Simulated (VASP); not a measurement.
# Mg13B24C24 (a cell with a defect) in VASP: single point with HSE06

Aim: the single point of Mg13B24C24 (a cell with a defect) with HSE06.

Everything below comes from runs of VASP 6.6.1. Logs are shortened: lines on timing, memory, paths and dates and some standing lists are left out, and cuts for length are marked.

**1. The cell of the first run**

The cell holds a defect, 61 atoms: a = 8.529 Å, b = 8.529 Å, c = 8.298 Å, α = 90.00°, β = 90.00°, γ = 65.55°.

**2. Single point, HSE06**

File POSCAR:

```
Mg13B24C24
1.0
    4.6170489600      7.1710112000      0.0000000000
   -4.6170489600      7.1710112000      0.0000000000
    0.0000000000      0.0000000000      8.2976884700
Mg B C
13 24 24
Direct
   -0.0040990800      0.5078123700      0.1641079800
    0.5187035700     -0.0080049000      0.1642296100
    0.0178185800      0.0000682700     -0.0006239100
    0.4968986800      0.4996849300     -0.0003824000
   -0.0059343400      0.5091413600      0.4992955500
    0.5206415100     -0.0095582100      0.4996929000
   -0.2427648000      0.2500411300      0.4992603900
    0.4707423700      0.5195042700      0.3290553200
   -0.0041478800      0.5078371000      0.8347336700
    0.5186098500     -0.0079421100      0.8348503800
    0.0437656600     -0.0195993000      0.6698871900
    0.4706870400      0.5195371600      0.6702814100
    0.0440277900      0.9803149500      0.3287608400
    0.3005391900      0.4200454800      0.1643364500
    0.8187457200      0.9344407100      0.1660522300
    0.2140559400      0.0798285100      0.1644035400
    0.6957757900      0.5653706100      0.1661637900
    0.4331436700      0.8038897800     -0.0003815600
    0.9369999700      0.3029916500     -0.0006839000
    0.0814174200      0.6959610800     -0.0007706800
    0.5775347300      0.1968576300     -0.0004123300
    0.2979228000      0.4221423300      0.4993661300
    0.8205513900      0.9334155600      0.4994016800
    0.2166418300      0.0777547500      0.4995281800
    0.6939954900      0.5664531900      0.4994909700
    0.4350752200      0.8061459100      0.3324316500
    0.9441045400      0.3008498500      0.3285247900
    0.0794526800      0.6938600000      0.3320871900
    0.5703054800      0.1989165900      0.3286660900
    0.3005424000      0.4201277400      0.8344861100
    0.8187528500      0.9344449500      0.8327322900
    0.2139935200      0.0797977100      0.8345547500
    0.6957674900      0.5654583700      0.8328401400
    0.4350727600      0.8060372300      0.6667941300
    0.9440721500      0.3008935200      0.6702341600
    0.0793918600      0.6937183500      0.6664316000
    0.5705115500      0.1990199000      0.6703178000
    0.0210769900      0.2156277600      0.1647778000
    0.5071220300      0.7128010100      0.1660980500
    0.4934885500      0.2843076200      0.1647754600
    1.0076389600      0.7874063000      0.1657791200
    0.2129043300      0.5008516500     -0.0005636800
    0.7275349000      0.0088214400     -0.0006310500
    0.3016742700      0.9990342100     -0.0005440200
    0.7869857700      0.4910164400     -0.0004993300
    0.0217375500      0.2119719900      0.4995096200
    0.5067849900      0.7144786900      0.4995388300
    0.4928021400      0.2879203900      0.4993542800
    1.0077367400      0.7854022100      0.4993526200
    0.2111280400      0.4982146700      0.3322657400
    0.7300159200      0.0164627200      0.3336067000
    0.3034755100      1.0019065400      0.3323014100
    0.7844929900      0.4834203200      0.3337295000
    0.0210392400      0.2155238000      0.8341263600
    0.5069474200      0.7125561300      0.8330774000
    0.4935368900      0.2842772900      0.8340870600
    1.0073364100      0.7869926000      0.8327691700
    0.2111075100      0.4979597600      0.6665874400
    0.7299819900      0.0163395100      0.6651604300
    0.3033839900      1.0016737500      0.6666079600
    0.7844576600      0.4833986200      0.6653009900
```

File INCAR.step1:

```
PREC = Accurate
ENCUT = 520
EDIFF = 1E-5
ISMEAR = 0
SIGMA = 0.01
LREAL = Auto
LASPH = T
NELM = 100
ALGO = Normal
ISIF = 2
LWAVE = T
GGA = PE
NELECT = 192.0
NBANDS = 133
LUSENCCL = F
```

File INCAR.step2:

```
PREC = Accurate
ENCUT = 520
EDIFF = 1E-6
ISMEAR = 0
SIGMA = 0.01
LREAL = Auto
LASPH = T
NELM = 100
ALGO = Normal
ISIF = 2
LWAVE = F
LCHARG = T
GGA = PE
LHFCALC = T
HFSCREEN = 0.2079
PRECFOCK = Fast
LELF = T
LVHAR = T
ISTART = 1
NELECT = 192.0
NBANDS = 133
LUSENCCL = F
```

File KPOINTS:

```
Automatic mesh
0
Gamma
  1 1 1
  0.25 0.25 0.25
```

Potentials or basis: VASP PAW PBE potentials, release 64 (Mg, B, C).

Command:

```console
$ cat potpaw_PBE.64/Mg/POTCAR potpaw_PBE.64/B/POTCAR potpaw_PBE.64/C/POTCAR > POTCAR
$ cp INCAR.step1 INCAR
$ mpirun -np 1 vasp_std > vasp.out
$ cp INCAR.step2 INCAR
$ mpirun -np 1 vasp_std > vasp.out
```

OUTCAR:

```text
PREC = Accurate
   ENCUT = 520
   EDIFF = 1E-6
   ISMEAR = 0
   LREAL = Auto
   LASPH = T
   NELM = 100
   ISIF = 2
   GGA = PE
   LHFCALC = T
   HFSCREEN = 0.2079
   PRECFOCK = Fast
   ISTART = 1
   NELECT = 192.0

 ion  position               nearest neighbor table
   1  0.996  0.508  0.164-  50 2.28  42 2.28  45 2.30  53 2.36  14 2.39  17 2.40  38 2.41  27 2.41
                            41 2.43  19 2.43  28 2.43  20 2.44   9 2.73   5 2.78
   2  0.519  0.992  0.164-  52 2.28  44 2.28  43 2.30  51 2.36  16 2.39  15 2.40  29 2.41  40 2.41
                            39 2.42  21 2.43  26 2.43  18 2.44  10 2.73   6 2.78
   3  0.018  0.000  0.999-  54 2.30  38 2.30  41 2.31  57 2.31  19 2.38  44 2.42  20 2.42  31 2.43
                            15 2.43  43 2.45  32 2.46  16 2.47  13 2.74  11 2.74
   4  0.497  0.500  1.000-  40 2.30  56 2.30  55 2.31  39 2.31  21 2.38  42 2.42  18 2.42  17 2.43
                            33 2.43  45 2.44  14 2.46  30 2.47  12 2.74   8 2.74
   5  0.994  0.509  0.499-  50 2.28  58 2.28  53 2.34  61 2.34  22 2.38  25 2.40  49 2.41  36 2.42
                            28 2.43  27 2.44  35 2.44  46 2.45   1 2.78   9 2.78   7 3.56
   6  0.521  0.990  0.500-  60 2.28  52 2.28  59 2.33  51 2.34  24 2.38  23 2.40  47 2.40  34 2.42
                            26 2.42  37 2.44  29 2.45  48 2.45  10 2.78   2 2.78   7 3.56
   7  0.757  0.250  0.499-  48 2.14  46 2.14  27 2.30  29 2.30  35 2.30  37 2.31  53 2.51  51 2.51
                            61 2.51  59 2.51  25 2.52  23 2.53   8 2.93  11 2.93  13 2.94  12 2.94
   8  0.471  0.520  0.329-  39 2.25  50 2.30  47 2.30  26 2.34  40 2.37  48 2.37  14 2.39  22 2.42
                            29 2.51  17 2.51  25 2.53  53 2.56   4 2.74  12 2.83   7 2.93
   9  0.996  0.508  0.835-  58 2.28  42 2.28  45 2.30  61 2.36  30 2.39  33 2.40  54 2.41  35 2.41
                            57 2.42  19 2.43  36 2.43  20 2.44   1 2.73   5 2.78
  10  0.519  0.992  0.835-  60 2.28  44 2.28  43 2.30  59 2.36  32 2.39  31 2.40  56 2.41  37 2.41
                            55 2.43  21 2.43  34 2.43  18 2.44   2 2.73   6 2.78
  11  0.044  0.980  0.670-  57 2.25  60 2.30  49 2.30  36 2.34  54 2.37  46 2.37  32 2.39  24 2.42
                            35 2.50  31 2.51  23 2.53  59 2.56   3 2.74  13 2.83   7 2.93
  12  0.471  0.520  0.670-  55 2.25  58 2.30  47 2.30  34 2.33  56 2.36  48 2.38  30 2.39  22 2.43
                            37 2.50  33 2.51  25 2.54  61 2.56   4 2.74   8 2.83   7 2.94
  13  0.044  0.980  0.329-  41 2.25  52 2.30  49 2.30  28 2.33  38 2.36  46 2.37  16 2.39  24 2.42
                            27 2.50  15 2.51  23 2.54  51 2.57   3 2.74  11 2.83   7 2.94
  14  0.301  0.420  0.164-  40 1.57  42 1.57  50 1.60   1 2.39   8 2.39   4 2.46
  15  0.819  0.934  0.166-  41 1.58  43 1.58  51 1.60   2 2.40   3 2.43  13 2.51
  16  0.214  0.080  0.164-  38 1.57  44 1.57  52 1.60   2 2.39  13 2.39   3 2.47
  17  0.696  0.565  0.166-  39 1.58  45 1.58  53 1.60   1 2.40   4 2.43   8 2.51
  18  0.433  0.804  1.000-  44 1.58  39 1.58  55 1.58   4 2.42   2 2.44  10 2.44
[... 29 lines left out ...]
  48  0.493  0.288  0.499-  22 1.58  29 1.61  37 1.62   7 2.14   8 2.37  12 2.38   6 2.45
  49  0.008  0.785  0.499-  23 1.57  36 1.58  28 1.59  11 2.30  13 2.30   5 2.41
  50  0.211  0.498  0.332-  22 1.58  28 1.58  14 1.60   1 2.28   5 2.28   8 2.30
  51  0.730  0.016  0.334-  29 1.59  23 1.59  15 1.60   6 2.34   2 2.36   7 2.51  13 2.57
  52  0.303  0.002  0.332-  24 1.58  26 1.58  16 1.60   2 2.28   6 2.28  13 2.30
[... 277 lines left out ...]
   ENCUTFOCK=  -1.0 apply spherical cutoff to Coloumb kernel
   IVDW    =     0    specifies the selected vdW correction
   LEPSILON=     F    determine dielectric tensor
   LRPA    =     F    only Hartree local field effects (RPA)
 non-spin polarized calculation
 Gauss-broadening in eV      SIGMA  =   0.01
  energy-cutoff  :      520.00
  volume of cell :      549.45
 maximum number of plane-waves:     14785
  NGX = 36; NGY = 36; NGZ = 36

 number of electron     191.9999996 magnetization

 Free energy of the ion-electron system (eV)
  ---------------------------------------------------
  ext. energy  EPLUGINS =         0.00000000
  ---------------------------------------------------
  free energy    TOTEN  =      -473.01695345 eV

  energy without entropy =     -473.01695345  energy(sigma->0) =     -473.01695345

 E-fermi :   4.1630     XC(G=0):  -8.8759

 val. band max:        4.0950635027   @ k =  -0.2500  -0.2500   0.2500
 cond. band min:       6.5713253914   @ k =  -0.2500  -0.2500   0.2500
 fundamental gap:      2.4762618887
 Fermi energy:         4.1630023278

 k-point     1 :       0.2500    0.2500    0.2500
  band No.  band energies     occupation
      1     -12.1521      2.00000
      2     -11.6868      2.00000
      3     -11.2398      2.00000
      4     -10.8674      2.00000
      5     -10.7571      2.00000
      6     -10.7142      2.00000
[... 100 lines left out ...]
    107       8.6079      0.00000
    108       8.8007      0.00000

 k-point     2 :      -0.2500   -0.2500    0.2500
  band No.  band energies     occupation
      1     -12.1521      2.00000
      2     -11.6867      2.00000
      3     -11.2398      2.00000
      4     -10.8676      2.00000
      5     -10.7567      2.00000
      6     -10.7144      2.00000
[... 100 lines left out ...]
    107       8.6087      0.00000
    108       8.8007      0.00000
 [bands above 108 left out]

------------------------ aborting loop because EDIFF is reached ----------------------------------------

  FORCE on cell =-STRESS in cart. coord.  units (eV):
  Direction    XX          YY          ZZ          XY          YZ          ZX
  --------------------------------------------------------------------------------------
  -------------------------------------------------------------------------------------
  Total      -10.7419282     -4.1827691    -19.7582735      3.6517787      0.0095776     -0.0104783
  in kB      -31.3228179    -12.1967036    -57.6139396     10.6483674      0.0279277     -0.0305540
  external PRESSURE =     -33.7111537 kB  Pullay stress =       0.0000000 kB

 VOLUME and BASIS-vectors are now :
 -----------------------------------------------------------------------------
  energy-cutoff  :      520.00
  volume of cell :      549.45
      direct lattice vectors                 reciprocal lattice vectors
     4.617048960  7.171011200  0.000000000     0.108294282  0.069725173 -0.000000000
    -4.617048960  7.171011200  0.000000000    -0.108294282  0.069725173  0.000000000
     0.000000000  0.000000000  8.297688470     0.000000000 -0.000000000  0.120515491

 POSITION                                       TOTAL-FORCE (eV/Angst)
 -----------------------------------------------------------------------------------
      2.25353     10.78314      1.36172         0.024979      0.017572     -0.027255
     -2.18521     10.83324      1.36273        -0.024158     -0.016537     -0.024636
      0.08195      0.12827      8.29251         0.001785      0.003341      0.000456
     -0.01286      7.14651      8.29452        -0.004365     -0.007082     -0.005634
      2.23892     10.77951      4.14300         0.017442      0.026547      0.010663
     -2.16909     10.83600      4.14630        -0.022045     -0.022656     -0.013915
[... 53 lines left out ...]
      1.39301      2.18757      5.53131         0.115558     -0.057938      0.000786
      1.39000      9.09181      5.52046         0.101552     -0.028572     -0.058184
 -----------------------------------------------------------------------------------
    total drift:                               -0.011393     -0.002559     -0.003136

  FREE ENERGIE OF THE ION-ELECTRON SYSTEM (eV)
  ---------------------------------------------------
  free  energy   TOTEN  =      -473.0169534490 eV

  energy  without entropy=     -473.0169534490  energy(sigma->0) =     -473.01695345
```

It took 5.3 min on 1 × NVIDIA H100 80GB with 1 thread of AMD EPYC 7R13 (Zen 3), shared host; peak memory 1.5 GiB.

What came out:

```
Free energy   : -473.0170 eV
Largest force : 0.161 eV/Å
```

Forces in eV/Å, atoms in the order of the input:
```
Mg   0.025  0.018 -0.027
Mg  -0.024 -0.017 -0.025
Mg   0.002  0.003  0.000
Mg  -0.004 -0.007 -0.006
Mg   0.017  0.027  0.011
Mg  -0.022 -0.023 -0.014
Mg   0.003 -0.006  0.002
Mg  -0.007 -0.005 -0.032
Mg   0.027  0.018  0.020
Mg  -0.026 -0.012  0.022
Mg   0.007 -0.001  0.032
Mg   0.003 -0.009  0.007
Mg  -0.002  0.001 -0.016
B    0.079  0.014 -0.009
B    0.094  0.005 -0.046
B   -0.092  0.003 -0.023
B   -0.100  0.021 -0.033
B   -0.109  0.007 -0.015
B   -0.063 -0.021  0.035
B    0.104 -0.007  0.023
B    0.065  0.022 -0.041
B    0.036  0.017  0.018
B    0.084 -0.076 -0.009
B   -0.036 -0.015 -0.016
B   -0.091  0.071  0.009
B   -0.101  0.026 -0.024
B   -0.049  0.006 -0.030
B    0.099 -0.012  0.002
B    0.050  0.019 -0.070
B    0.098 -0.011  0.022
B    0.094 -0.024  0.031
B   -0.081 -0.009  0.007
B   -0.093 -0.001  0.045
B   -0.101  0.013 -0.005
B   -0.044 -0.005  0.074
B    0.107 -0.025  0.025
B    0.048 -0.013  0.035
C    0.078  0.032  0.022
C    0.133 -0.003  0.034
C   -0.072 -0.046  0.060
C   -0.113 -0.037  0.036
C   -0.106  0.044 -0.009
C   -0.098  0.011  0.012
C    0.107 -0.050  0.010
C    0.098 -0.010 -0.012
C    0.029 -0.022 -0.022
C    0.148  0.009  0.008
C   -0.025  0.022  0.033
C   -0.142 -0.008 -0.015
C   -0.114  0.051  0.007
C   -0.100  0.030  0.056
C    0.120 -0.076  0.049
C    0.114 -0.037  0.035
C    0.069  0.039 -0.062
C    0.121  0.030 -0.032
C   -0.077 -0.025 -0.016
C   -0.134  0.013 -0.039
C   -0.135  0.077 -0.043
C   -0.116  0.051 -0.034
C    0.116 -0.058  0.001
C    0.102 -0.029 -0.058
```

Levels at points of the mesh, in eV from the Fermi level:
```
           k point  band 92  band 93  band 94  band 95  band 96  band 97  band 98  band 99  band 100  band 101
(0.25, 0.25, 0.25)    -0.76    -0.64    -0.45    -0.40    -0.07     2.41     2.55     2.72      3.00      3.05
```

Caveat: the cell carries a net charge on a neutralising background, which shifts energy and pressure; the cell is charged against a uniform background, so pressure and absolute levels hang on convention; the PAW data sets were made with another functional, which shifts forces and pressure a little.
